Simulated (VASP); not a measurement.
## Cd3Pd: equation of state with PBE

Crystal: Cd3Pd.

```
CELL_PARAMETERS angstrom
-2.07102 2.07102 4.35339
2.07102 -2.07102 4.35339
2.07102 2.07102 -4.35339
ATOMIC_POSITIONS crystal
Cd 0.50000 0.50000 0.00000
Cd 0.25000 0.75000 0.50000
Cd 0.75000 0.25000 0.50000
Pd 0.00000 0.00000 0.00000
```

The cell comes from a database or a generator and needn't be the stable form of this composition.

```
Program             : VASP 6.6.1
Task                : equation of state
Functional          : PBE
Potentials or basis : VASP PAW PBE potentials, release 64 (Cd, Pd)
Cutoff              : 520 eV
k mesh              : 9 × 9 × 9
Occupations         : fermi-dirac, width 0.05 eV
Spin                : no spin polarisation
```

The equilibrium volume is 19.35 Å³/atom and the bulk modulus at fixed shape and positions is 81 GPa. The pressure derivative of the bulk modulus is 5.6.

Energy against volume, from the lowest point:
```tsv
volume (Å³/atom)	energy (meV/atom)
17.552	52.10
17.925	31.15
18.299	16.13
18.672	6.34
19.046	1.14
19.419	0.00
19.793	2.42
```

All runs of the series together: 27 min on 1 thread of Intel(R) Xeon(R) Platinum 8259CL CPU @ 2.50GHz (Skylake/Cascade Lake), on a shared host.

Caveat: the cell was scaled at fixed shape and fractional positions, which overstates the stiffness of a crystal with free parameters, most of all of layers and chains.
